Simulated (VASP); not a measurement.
# Be3Rh (P6_3/mmc) in VASP: further runs, part 2 of 2

VASP 6.6.1. Earlier steps stand in the parts before.

## 3. Relaxation of cell and atoms, PBEsol

This run uses another cell than the first one, of 9.37 Å³/atom, 1.013 times its volume.

INCAR reads:

```
SYSTEM = Be3Rh
ALGO     = Normal         ! electronic algorithm
EDIFF    = 1E-7           ! SCF threshold, eV
EDIFFG   = -0.03          ! ionic threshold
ENCUT    = 600            ! plane-wave cutoff, eV
GGA      = PS             ! functional
IBRION   = 2              ! ionic algorithm
ISIF     = 3              ! what is computed and relaxed
ISMEAR   = -1             ! smearing method
LASPH    = .TRUE.         ! aspherical terms in the spheres
LCHARG   = .FALSE.        ! write CHGCAR
LREAL    = .FALSE.        ! projectors in reciprocal space
LWAVE    = .FALSE.        ! write WAVECAR
NELM     = 60             ! most SCF steps
NSW      = 80             ! ionic steps
PREC     = Accurate       ! precision mode
SIGMA    = 0.05           ! smearing width, eV
```

KPOINTS reads:

```
k-points
0
G
  6 6 7
  0 0 0
```

POSCAR reads:

```
Be3Rh
1.0
    4.8088811300      0.0000000000      0.0000000000
   -2.4044405700      4.1646132200      0.0000000000
    0.0000000000      0.0000000000      3.7433656500
Be Rh
6 2
Direct
    0.1601623600      0.3203247200      0.2500000000
    0.6796752800      0.8398376400      0.2500000000
    0.1601623600      0.8398376400      0.2500000000
    0.8398376400      0.6796752800      0.7500000000
    0.3203247200      0.1601623600      0.7500000000
    0.8398376400      0.1601623600      0.7500000000
    0.3333333300      0.6666666700      0.7500000000
    0.6666666700      0.3333333300      0.2500000000
```

Potentials or basis: VASP PAW PBE potentials, release 64 (Be, Rh_pv).

Started as:

```console
cat potpaw_PBE.64/Be/POTCAR potpaw_PBE.64/Rh_pv/POTCAR > POTCAR
mpirun -np 1 vasp_std > vasp.out
```

OUTCAR:

```text
SYSTEM = Be3Rh
   EDIFF = 1E-7
   EDIFFG = -0.03
   ENCUT = 600
   GGA = PS
   IBRION = 2
   ISIF = 3
   ISMEAR = -1
   LASPH = .TRUE.
   LREAL = .FALSE.
   NELM = 60
   NSW = 80
   PREC = Accurate

 ion  position               nearest neighbor table
   1  0.160  0.320  0.250-   6 2.30   6 2.30   5 2.30   5 2.30   2 2.31   3 2.31   7 2.36   7 2.36
                             8 2.41   8 2.41
   2  0.680  0.840  0.250-   6 2.30   6 2.30   4 2.30   4 2.30   1 2.31   3 2.31   7 2.36   7 2.36
                             8 2.41   8 2.41
   3  0.160  0.840  0.250-   4 2.30   4 2.30   5 2.30   5 2.30   2 2.31   1 2.31   7 2.36   7 2.36
                             8 2.41   8 2.41
   4  0.840  0.680  0.750-   3 2.30   3 2.30   2 2.30   2 2.30   5 2.31   6 2.31   8 2.36   8 2.36
                             7 2.41   7 2.41
   5  0.320  0.160  0.750-   3 2.30   3 2.30   1 2.30   1 2.30   4 2.31   6 2.31   8 2.36   8 2.36
                             7 2.41   7 2.41
   6  0.840  0.160  0.750-   1 2.30   1 2.30   2 2.30   2 2.30   5 2.31   4 2.31   8 2.36   8 2.36
                             7 2.41   7 2.41
   7  0.333  0.667  0.750-   3 2.36   3 2.36   2 2.36   2 2.36   1 2.36   1 2.36   4 2.41   5 2.41
                             6 2.41   6 2.41   4 2.41   5 2.41   8 3.35   8 3.35   8 3.35   8 3.35
   8  0.667  0.333  0.250-   6 2.36   6 2.36   5 2.36   5 2.36   4 2.36   4 2.36   1 2.41   2 2.41
                             3 2.41   3 2.41   1 2.41   2 2.41   7 3.35   7 3.35   7 3.35   7 3.35

  LATTYP: Found a hexagonal cell.
 ALAT       =     4.8088811300
 C/A-ratio  =     0.7784275695

  Lattice vectors:

 A1 = (   4.8088811300,   0.0000000000,   0.0000000000)
 A2 = (  -2.4044405700,   4.1646132200,   0.0000000000)
 A3 = (   0.0000000000,   0.0000000000,   3.7433656500)

Analysis of symmetry for initial positions (statically):
=====================================================================
 Subroutine PRICEL returns:
 Original cell was already a primitive cell.

 Routine SETGRP: Setting up the symmetry group for a
 hexagonal supercell.

 Subroutine GETGRP returns: Found 24 space group operations
 (whereof 12 operations were pure point group operations)
 out of a pool of 24 trial point group operations.

The static configuration has the point symmetry D_3d.
 The point group associated with its full space group is D_6h.
[... 159 lines left out ...]
  energy-cutoff  :      600.00
  volume of cell :       74.97
 maximum number of plane-waves:      2547
 NGX is ok and might be reduce to    40
   NGX = 19   NGY = 19   NGZ = 15

--------------------------------------- Ionic step        1  -------------------------------------------

 number of electron      41.9999992 magnetization

 Free energy of the ion-electron system (eV)
  ---------------------------------------------------
  ext. energy  EPLUGINS =         0.00000000
  ---------------------------------------------------
  free energy    TOTEN  =       -43.82546808 eV

  energy without entropy =      -43.79870334  energy(sigma->0) =      -43.81208571

------------------------ aborting loop because EDIFF is reached ----------------------------------------

  FORCE on cell =-STRESS in cart. coord.  units (eV):
  Direction    XX          YY          ZZ          XY          YZ          ZX
  --------------------------------------------------------------------------------------
  -------------------------------------------------------------------------------------
  Total       -1.0228042     -1.0228042     -1.0477393      0.0000000     -0.0000000      0.0000000
  in kB      -21.8585886    -21.8585886    -22.3914830      0.0000000     -0.0000000      0.0000000
  external PRESSURE =     -22.0362201 kB  Pullay stress =       0.0000000 kB
[... 71 lines left out ...]
--------------------------------------- Ionic step        3  -------------------------------------------

 number of electron      41.9999995 magnetization

 Free energy of the ion-electron system (eV)
  ---------------------------------------------------
  ext. energy  EPLUGINS =         0.00000000
  ---------------------------------------------------
  free energy    TOTEN  =       -43.83245548 eV

  energy without entropy =      -43.80573996  energy(sigma->0) =      -43.81909772

 E-fermi :   8.6650     XC(G=0): -11.9536

 val. band max:        8.6520611471   @ k =   0.3333   0.1667   0.1429
 cond. band min:       8.7055296065   @ k =   0.5000   0.0000   0.4286
 fundamental gap:      0.0534684594
 Fermi energy:         8.6650199569

 k-point     1 :       0.0000    0.0000    0.0000
  band No.  band energies     occupation
      1     -37.8985      2.00000
      2     -37.8985      2.00000
      3     -37.8620      2.00000
      4     -37.8620      2.00000
      5     -37.7795      2.00000
      6     -37.7469      2.00000
[... 685 lines left out ...]
     25      13.9645      0.00000
     26      14.6459      0.00000

 [... further k-points ...]

------------------------ aborting loop because EDIFF is reached ----------------------------------------

  FORCE on cell =-STRESS in cart. coord.  units (eV):
  Direction    XX          YY          ZZ          XY          YZ          ZX
  --------------------------------------------------------------------------------------
  -------------------------------------------------------------------------------------
  Total        0.0132055      0.0132055      0.0517905     -0.0000000      0.0000000      0.0000000
  in kB        0.2857857      0.2857857      1.1208230     -0.0000000      0.0000000      0.0000000
  external PRESSURE =       0.5641315 kB  Pullay stress =       0.0000000 kB
[... 23 lines left out ...]
  FREE ENERGIE OF THE ION-ELECTRON SYSTEM (eV)
  ---------------------------------------------------
  free  energy   TOTEN  =       -43.8324554834 eV

  energy  without entropy=      -43.8057399609  energy(sigma->0) =      -43.81909772

 reached required accuracy - stopping structural energy minimisation
```

CONTCAR:

```text
Be3Rh
   1.00000000000000
     4.7889414459709787    0.0000000000239394    0.0000000000000000
    -2.3944707279440252    4.1473449471048145   -0.0000000000000000
     0.0000000000000000   -0.0000000000000000    3.7274656464216016
  Be              Rh
     6     2
Direct
     0.1604298930794946    0.3208597861589859    0.2500000000000000
     0.6791402138410139    0.8395701069205053    0.2500000000000000
     0.1604298930794915    0.8395701069205087    0.2500000000000000
     0.8395701069205053    0.6791402138410141    0.7500000000000000
     0.3208597861589862    0.1604298930794946    0.7500000000000000
     0.8395701069205084    0.1604298930794912    0.7500000000000000
     0.3333333300000021    0.6666666699999979    0.7500000000000000
     0.6666666699999979    0.3333333300000021    0.2500000000000000

  0.00000000E+00  0.00000000E+00  0.00000000E+00
  0.00000000E+00  0.00000000E+00  0.00000000E+00
  0.00000000E+00  0.00000000E+00  0.00000000E+00
  0.00000000E+00  0.00000000E+00  0.00000000E+00
  0.00000000E+00  0.00000000E+00  0.00000000E+00
  0.00000000E+00  0.00000000E+00  0.00000000E+00
  0.00000000E+00  0.00000000E+00  0.00000000E+00
  0.00000000E+00  0.00000000E+00  0.00000000E+00
```

Wall time 3.4 min (1 thread of Intel Xeon Platinum 8259CL at 2.50GHz (Skylake/Cascade Lake), shared host); peak memory 0.25 GiB.

Results:

| Item | Value |
| --- | --- |
| Free energy | -43.8325 eV |
| Relaxed volume | 9.25 Å³/atom |
| Relaxed cell | a = 4.789 Å, b = 4.789 Å, c = 3.727 Å, α = 90.00°, β = 90.00°, γ = 120.00° |
| Space group after relaxing (to 0.05 Å) | P6_3/mmc (No. 194) |
| Energy gained by relaxing | 0.9 meV/atom |
| Ionic steps | 3 |
| Pressure after relaxing | 0.1 GPa |
| Largest force after relaxing | 0.018 eV/Å |
| Band gap on the k mesh | zero (band 21 reaches 10.36 eV, above the bottom of band 22 at 7.76 eV) |

Forces on the atoms (eV/Å):
```
Be   0.000  0.018  0.000
Be  -0.016 -0.009  0.000
Be   0.016 -0.009  0.000
Be   0.000 -0.018  0.000
Be   0.016  0.009  0.000
Be  -0.016  0.009  0.000
Rh   0.000  0.000  0.000
Rh   0.000  0.000  0.000
```

Stress tensor (GPa, compression positive):
```
0.03 0.00 0.00
0.00 0.03 0.00
0.00 0.00 0.11
```

The path:
```csv
step,energy change (eV),largest force (eV/Å),pressure (GPa),volume (Å³)
1,0.0000,0.0689,-2.20,74.97
2,-0.0053,0.0073,1.19,73.58
3,-0.0070,0.0185,0.06,74.03
```

Final structure:
```
Be Rh
1.0
     4.78894    0.00000    0.00000
    -2.39447    4.14734    0.00000
     0.00000    0.00000    3.72747
Be Rh
6 2
Cartesian
  0.0000 1.3307 0.9319
  1.2420 3.4820 0.9319
  -1.2420 3.4820 0.9319
  2.3945 2.8166 2.7956
  1.1524 0.6654 2.7956
  3.6365 0.6654 2.7956
  0.0000 2.7649 2.7956
  2.3945 1.3824 0.9319
```

Caveat: the PAW data sets were made with another functional, which shifts forces and pressure a little.
